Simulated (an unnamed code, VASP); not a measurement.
# In2O3: VASP beside the unnamed code, part 2 of 2

Aim: how closely do two programs agree when they are given the same cell, functional and k mesh? The cell is taken from a series of VASP runs on this material, whose earlier steps may have relaxed, scaled or displaced it; both programs get it as it stands. Other levels of theory on this material are compared in a session of their own.

VASP 6.6.1 and the unnamed code.

So far: Set-up; the unnamed code: band structure, LDA.

## (3) VASP: band structure, LDA

Level of this step: LDA; plane waves and PAW (In_d, O) (VASP).

The same cell, functional (in two slightly different forms), mesh and smearing now go to VASP, with its own data sets and cutoff.

Lines of VASP's logs that name or quote its potential files are left out.

Contents of INCAR:

```
SYSTEM = In2O3
PREC = Accurate
ENCUT = 460
EDIFF = 1E-06
NELM = 100
ISMEAR = 0
SIGMA = 0.03
LREAL = .FALSE.
ALGO = Normal
GGA = CA
NBANDS = 68
LORBIT = 11
LWAVE = .FALSE.
LCHARG = .FALSE.
KPAR = 16
LASPH = .TRUE.
```

Contents of POSCAR:

```
In2O3
1.0
    2.7349083219      1.5790000558      4.7960803023
   -2.7349083219      1.5790000558      4.7960803023
    0.0000000000     -3.1580001117      4.7960803023
In O
4 6
Direct
    0.8576190122      0.8576190122      0.8576190122
    0.6423809878      0.6423809878      0.6423809878
    0.1423809878      0.1423809878      0.1423809878
    0.3576190122      0.3576190122      0.3576190122
    0.0455713671      0.7500000000      0.4544286329
    0.7500000000      0.4544286329      0.0455713671
    0.4544286329      0.0455713671      0.7500000000
    0.9544286329      0.2500000000      0.5455713671
    0.2500000000      0.5455713671      0.9544286329
    0.5455713671      0.9544286329      0.2500000000
```

Contents of KPOINTS:

```
Automatic mesh
0
Gamma
6 6 6
0 0 0
```

Contents of KPOINTS_OPT:

```
Line mode
8
Line-mode
Reciprocal
  0.00000000   0.00000000   0.00000000 GAMMA
  0.50000000   0.00000000   0.00000000 L

  0.50000000   0.00000000   0.00000000 L
  0.50000000   0.23892703  -0.23892703 B1

  0.76107297   0.50000000   0.23892703 B
  0.50000000   0.50000000   0.50000000 Z

  0.50000000   0.50000000   0.50000000 Z
  0.00000000   0.00000000   0.00000000 GAMMA

  0.00000000   0.00000000   0.00000000 GAMMA
  0.36946351   0.00000000  -0.36946351 X

  0.63053649   0.36946351   0.00000000 Q
  0.50000000   0.50000000   0.00000000 F

  0.50000000   0.50000000   0.00000000 F
  0.63053649   0.63053649   0.23892703 P1

  0.63053649   0.63053649   0.23892703 P1
  0.50000000   0.50000000   0.50000000 Z

  0.50000000   0.00000000   0.00000000 L
  0.76107297   0.36946351   0.36946351 P
```

PAW data sets: In_d and O (LDA family, release 64).

Started as:

```sh
$ mpirun -np 16 vasp_std
```

Numbers of over 12 decimals in the logs are rounded to 6 here.

The log of the run:

```text
[banner, memory and clock lines left out]
running   16 mpi-ranks, on    1 nodes
 distrk:  each k-point on    1 cores,   16 groups
 distr:  one band on    1 cores,    1 groups

 POSCAR found type information on POSCAR InO
 POSCAR found :  2 types and      10 ions
|                                                                             |
|           W    W    AA    RRRRR   N    N  II  N    N   GGGG   !!!           |
|           W    W   A  A   R    R  NN   N  II  NN   N  G    G  !!!           |
|           W    W  A    A  R    R  N N  N  II  N N  N  G       !!!           |
|           W WW W  AAAAAA  RRRRR   N  N N  II  N  N N  G  GGG   !            |
|           WW  WW  A    A  R   R   N   NN  II  N   NN  G    G                |
|           W    W  A    A  R    R  N    N  II  N    N   GGGG   !!!           |
|                                                                             |
|     For optimal performance we recommend to set                             |
|       NCORE = 2 up to number-of-cores-per-socket                            |
|     NCORE specifies how many cores store one orbital (NPAR=cpu/NCORE).      |
|     This setting can greatly improve the performance of VASP for DFT.       |
|     The default, NCORE=1 might be grossly inefficient on modern             |
|     multi-core architectures or massively parallel machines. Do your        |
|     Unfortunately you need to use the default for GW and RPA                |
|     calculations (for HF NCORE is supported but not extensively tested      |
|     yet).                                                                   |
|                                                                             |

 LDA part: xc-table for (Slater(with rela. corr.)+CA(PZ))
 , standard interpolation
 POSCAR, INCAR and KPOINTS ok, starting setup
 FFT: planning ... GRIDC
 FFT: planning ... GRID_SOFT
 FFT: planning ... GRID
 WAVECAR not read
 entering main loop
       N       E                     dE             d eps       ncg     rms          rms(c)
DAV:   1     0.115229111209E+04    0.11523E+04   -0.35479E+04  4728   0.174E+03
DAV:   2     0.164744419093E+03   -0.98755E+03   -0.89597E+03  4472   0.505E+02
DAV:   3    -0.573231039425E+02   -0.22207E+03   -0.21271E+03  4784   0.214E+02
DAV:   4    -0.729214070166E+02   -0.15598E+02   -0.15418E+02  5352   0.660E+01
DAV:   5    -0.733438655296E+02   -0.42246E+00   -0.42216E+00  5452   0.108E+01    0.237E+01
DAV:   6    -0.638688056275E+02    0.94751E+01   -0.20936E+01  6776   0.504E+01    0.173E+01
DAV:   7    -0.638404250560E+02    0.28381E-01   -0.29692E+00  4904   0.932E+00    0.436E+00
DAV:   8    -0.637292763586E+02    0.11115E+00   -0.23581E-01  6048   0.241E+00    0.192E+00
DAV:   9    -0.636879195537E+02    0.41357E-01   -0.22251E-02  6552   0.197E+00    0.436E-01
DAV:  10    -0.636861022803E+02    0.18173E-02   -0.10495E-02  6264   0.899E-01    0.168E-01
DAV:  11    -0.636862151698E+02   -0.11289E-03   -0.89008E-04  6452   0.210E-01    0.387E-02
DAV:  12    -0.636862270391E+02   -0.11869E-04   -0.42226E-05  6276   0.689E-02    0.365E-02
DAV:  13    -0.636862217464E+02    0.52927E-05   -0.12931E-05  5680   0.256E-02    0.124E-02
DAV:  14    -0.636862217960E+02   -0.49555E-07   -0.17816E-06  3052   0.104E-02
   1 F= -.63686222E+02 E0= -.63686222E+02  d E =-.268741E-12
 Start KPOINTS_OPT (optional k-point list driver)
k-point batch [1-32\72]
       N       E                     dE             ncg
DAV:   1     0.296829421388E+05   -0.16934E+05     4696
DAV:   2    -0.998467002891E+03   -0.30681E+05     4392
DAV:   3    -0.791552890878E+04   -0.69171E+04     4776
DAV:   4    -0.841098759652E+04   -0.49546E+03     5440
DAV:   5    -0.842490185538E+04   -0.13914E+02     5536
DAV:   6    -0.842568632929E+04   -0.78447E+00     6284
DAV:   7    -0.842569852690E+04   -0.12198E-01     6012
DAV:   8    -0.842569891147E+04   -0.38457E-03     6308
DAV:   9    -0.842569891990E+04   -0.84349E-05     4516
DAV:  10    -0.842569892061E+04   -0.71004E-06     2932
[...]
k-point batch [65-72\72]
       N       E                     dE             ncg
DAV:   1     0.577334217113E+05   -0.93060E+04     1168
DAV:   2     0.500560373836E+05   -0.76774E+04     1096
DAV:   3     0.483327768658E+05   -0.17233E+04     1184
DAV:   4     0.482099344385E+05   -0.12284E+03     1344
DAV:   5     0.482063981124E+05   -0.35363E+01     1360
DAV:   6     0.482062008779E+05   -0.19723E+00     1516
DAV:   7     0.482061969295E+05   -0.39483E-02     1536
DAV:   8     0.482061968466E+05   -0.82926E-04     1520
DAV:   9     0.482061968446E+05   -0.20258E-05     1144
DAV:  10     0.482061968444E+05   -0.16197E-06      704
```

Parts of OUTCAR (step 3):

```text
ion  position               nearest neighbor table
   1  0.858  0.858  0.858-   8 2.11  10 2.11   9 2.11   6 2.24   5 2.24   7 2.24   2 3.10   3 3.23
                             3 3.23   3 3.23   2 3.59   2 3.59   2 3.59   4 3.97   4 3.97   4 3.97
   2  0.642  0.642  0.642-   9 2.11  10 2.11   8 2.11   5 2.24   6 2.24   7 2.24   1 3.10   4 3.23
                             4 3.23   4 3.23   1 3.59   1 3.59   1 3.59   3 3.97   3 3.97   3 3.97
   3  0.142  0.142  0.142-   5 2.11   7 2.11   6 2.11   9 2.24   8 2.24  10 2.24   4 3.10   1 3.23
                             1 3.23   1 3.23   4 3.59   4 3.59   4 3.59   2 3.97   2 3.97   2 3.97
   4  0.358  0.358  0.358-   6 2.11   7 2.11   5 2.11   8 2.24   9 2.24  10 2.24   3 3.10   2 3.23
                             2 3.23   2 3.23   3 3.59   3 3.59   3 3.59   1 3.97   1 3.97   1 3.97
   5  0.046  0.750  0.454-   3 2.11   4 2.11   2 2.24   1 2.24
   6  0.750  0.454  0.046-   4 2.11   3 2.11   1 2.24   2 2.24
   7  0.454  0.046  0.750-   3 2.11   4 2.11   1 2.24   2 2.24
   8  0.954  0.250  0.546-   1 2.11   2 2.11   4 2.24   3 2.24
   9  0.250  0.546  0.954-   2 2.11   1 2.11   3 2.24   4 2.24
  10  0.546  0.954  0.250-   1 2.11   2 2.11   3 2.24   4 2.24

  LATTYP: Found a trigonal (rhomboedric) cell.
 ALAT       =     5.7424168232
 COS(alpha) =     0.5463445690

 Subroutine GETGRP returns: Found 12 space group operations
 (whereof  6 operations were pure point group operations)

The static configuration has the point symmetry S_6 .
 The point group associated with its full space group is D_3d.

 Found     32 irreducible k-points:

   k-points           NKPTS =     32   k-points in BZ     NKDIM =     32   number of bands    NBANDS=     68

   dimension x,y,z NGX =    40 NGY =   40 NGZ =   40
   dimension x,y,z NGXF=    80 NGYF=   80 NGZF=   80

   ENCUT  =  460.0 eV  33.81 Ry    5.81 a.u.  10.04 10.04 10.04*2*pi/ulx,y,z

   NELECT =      88.0000    total number of electrons

 k-points in reciprocal lattice and weights: Automatic mesh
   0.00000000  0.00000000  0.00000000       0.005
   0.16666667 -0.00000000  0.00000000       0.028
   0.33333333  0.00000000 -0.00000000       0.028
   0.50000000  0.00000000  0.00000000       0.014
   0.16666667  0.16666667 -0.00000000       0.028
   0.33333333  0.16666667  0.00000000       0.056
   0.50000000  0.16666667  0.00000000       0.056
  -0.33333333  0.16666667 -0.00000000       0.056
  -0.16666667  0.16666667  0.00000000       0.028
[...]
-0.33333333  0.50000000  0.33333333       0.028
   0.50000000  0.50000000  0.50000000       0.005

 average (electrostatic) potential at core
       1 -92.4178       2 -92.4178       3 -92.4178       4 -92.4178       5 -68.7880
       6 -68.7880       7 -68.7880       8 -68.7880       9 -68.7880      10 -68.7880

 E-fermi :   5.6315

 k-point     1 :       0.0000    0.0000    0.0000
  band No.  band energies     occupation
    ...
     40       5.0902      2.00000
     41       5.2128      2.00000
     42       5.2128      2.00000
     43       5.4569      2.00000
     44       5.4569      2.00000
     45       6.7788      0.00000
     46      10.8815      0.00000
     47      11.7218      0.00000
     48      12.6581      0.00000
     49      14.6968      0.00000
    ...

 k-point     2 :       0.1667   -0.0000    0.0000
  band No.  band energies     occupation
    ...
     40       4.9838      2.00000
     41       5.2258      2.00000
     42       5.2774      2.00000
     43       5.2927      2.00000
     44       5.4320      2.00000
     45       7.6542      0.00000
     46      11.2117      0.00000
     47      11.5843      0.00000
     48      12.3824      0.00000
     49      13.7083      0.00000
    ...

 k-point     3 :       0.3333    0.0000   -0.0000
  band No.  band energies     occupation
    ...
     40       4.8374      2.00000
     41       4.8548      2.00000
     42       4.9482      2.00000
     43       5.3481      2.00000
     44       5.4928      2.00000
     45       9.0777      0.00000
     46      11.3476      0.00000
     47      11.4772      0.00000
     48      11.7018      0.00000
     49      13.2486      0.00000
    ...

  Total       -0.5584760     -0.5584760     -0.5259912      0.0000000      0.0000000      0.0000000
  in kB       -7.2003314     -7.2003314     -6.7815112      0.0000000      0.0000000      0.0000000
  external PRESSURE =      -7.0607247 kB  Pullay stress =       0.0000000 kB

  energy-cutoff  :      460.00
  volume of cell :      124.27
      direct lattice vectors                 reciprocal lattice vectors
     2.734908322  1.579000056  4.796080302     0.182821485  0.105552033  0.069501199
    -2.734908322  1.579000056  4.796080302    -0.182821485  0.105552033  0.069501199
     0.000000000 -3.158000112  4.796080302     0.000000000 -0.211104067  0.069501199

 POSITION                                       TOTAL-FORCE (eV/Angst)
 -----------------------------------------------------------------------------------
      0.00000     -0.00000     12.33963         0.000000     -0.000000      0.002146
      0.00000     -0.00000      9.24273         0.000000      0.000000     -0.002146
      0.00000     -0.00000      2.04861         0.000000      0.000000     -0.002146
      0.00000     -0.00000      5.14551         0.000000     -0.000000      0.002146
     -1.92655     -0.17888      5.99510        -0.001809     -0.003134      0.000000
      0.80836      1.75788      5.99510        -0.001809      0.003134      0.000000
      1.11819     -1.57900      5.99510         0.003619      0.000000      0.000000
      1.92655      0.17888      8.39314         0.001809      0.003134      0.000000
     -0.80836     -1.75788      8.39314         0.001809     -0.003134      0.000000
     -1.11819      1.57900      8.39314        -0.003619     -0.000000      0.000000
 -----------------------------------------------------------------------------------
    total drift:                                0.000000     -0.000000      0.000000

  FREE ENERGIE OF THE ION-ELECTRON SYSTEM (eV)
  ---------------------------------------------------
  free  energy   TOTEN  =       -63.6862217960 eV

  energy  without entropy=      -63.6862217960  energy(sigma->0) =      -63.68622180

 total charge
# of ion       s       p       d       tot
------------------------------------------
    1        0.663   0.692  10.076  11.431
    2        0.663   0.692  10.076  11.431
    3        0.663   0.692  10.076  11.431
    4        0.663   0.692  10.076  11.431
    5        1.560   3.438   0.000   4.997
    6        1.560   3.438   0.000   4.997
    7        1.560   3.438   0.000   4.997
    8        1.560   3.438   0.000   4.997
    9        1.560   3.438   0.000   4.997
   10        1.560   3.438   0.000   4.997
--------------------------------------------------
tot         12.008  23.394  40.306  75.708

[... 3 further parts left out ...]
```

The run ends at a pressure of -0.71 GPa, with forces up to 0.0036 eV/Å.

## (4) Side by side

Known differences besides the potentials themselves: the two LDA forms differ slightly; the cutoff is 420 eV in the unnamed code and 460 eV in VASP; VASP's log shows a relativistic correction to its local exchange, the unnamed code's none. Total energies have different zeros and are not compared.

The two programs side by side:

| quantity | unnamed code | VASP | difference |
| --- | --- | --- | --- |
| pressure (GPa) | -0.75 | -0.71 | -0.05 |
| pressure without the unnamed code's Pulay correction (GPa) | -1.68 | -0.71 | -0.97 |
| gap over the path points (eV) | 1.262 | 1.286 | -0.024 |

Levels at points of the path, from each program's valence-band top (eV; 4 filled, then empty):

| k (reciprocal lattice) | unnamed code | VASP |
| --- | --- | --- |
| 0.000 0.000 0.000 | -0.28 -0.28 -0.04 -0.04 1.26 5.39 6.20 | -0.28 -0.28 -0.04 -0.04 1.29 5.39 6.23 |
| 0.143 0.000 0.000 | -0.23 -0.21 -0.16 -0.08 1.95 5.64 6.09 | -0.24 -0.21 -0.16 -0.08 1.97 5.64 6.12 |
| 0.286 0.000 0.000 | -0.52 -0.47 -0.16 0.00 3.15 5.89 6.00 | -0.52 -0.47 -0.17 0.00 3.17 5.92 6.02 |
| 0.500 0.000 0.000 | -0.75 -0.75 -0.07 -0.07 4.94 4.94 5.82 | -0.75 -0.75 -0.07 -0.07 4.96 4.96 5.83 |
| 0.500 0.034 -0.034 | -0.70 -0.70 -0.07 -0.07 4.95 4.95 5.82 | -0.70 -0.70 -0.07 -0.07 4.97 4.97 5.84 |
| 0.500 0.137 -0.137 | -0.33 -0.33 -0.12 -0.12 5.14 5.14 5.88 | -0.33 -0.33 -0.12 -0.12 5.16 5.16 5.91 |
| 0.500 0.205 -0.205 | -0.30 -0.30 -0.15 -0.15 5.44 5.44 5.85 | -0.30 -0.30 -0.15 -0.15 5.46 5.46 5.87 |
| 0.724 0.500 0.276 | -0.44 -0.44 -0.18 -0.18 5.48 5.48 6.05 | -0.44 -0.44 -0.18 -0.18 5.50 5.50 6.07 |
| 0.649 0.500 0.351 | -0.57 -0.57 -0.22 -0.22 5.03 5.03 6.62 | -0.57 -0.57 -0.22 -0.22 5.05 5.05 6.65 |
| 0.537 0.500 0.463 | -0.25 -0.25 -0.20 -0.20 4.43 4.43 7.11 | -0.25 -0.25 -0.20 -0.20 4.45 4.45 7.14 |

At this near-relaxed geometry the largest component of a force difference is 6 meV/Å. Among the levels compared at these points, filled levels agree within 2 meV and empty ones within 33 meV. The unnamed code's pressure holds a Pulay correction of 0.92 GPa; VASP's holds none.

## (5) Outcome

* difference in gap over the path points (band structure, LDA): -0.024 eV

What this shows: The difference in gap over the path points is -0.024 eV (band structure, LDA), within the 0.08 eV picked in this series as the mark of a large difference. 3 further runs of this series are not shown here. How closely two codes agree says nothing of how well the functional describes the real material.

[Lines on the potential files, build, host, timing and source positions are cut from VASP's logs without a mark.]

[Logs are printed without paths, hosts, clocks, repeated set-up lines and the standing remarks that a program may print on its own settings, such as how far it seeks lower states.]

[Hosts, paths, dates, database ids (printed as entryN), source tags and the programs' standing remarks are cut or masked in the printed files.]
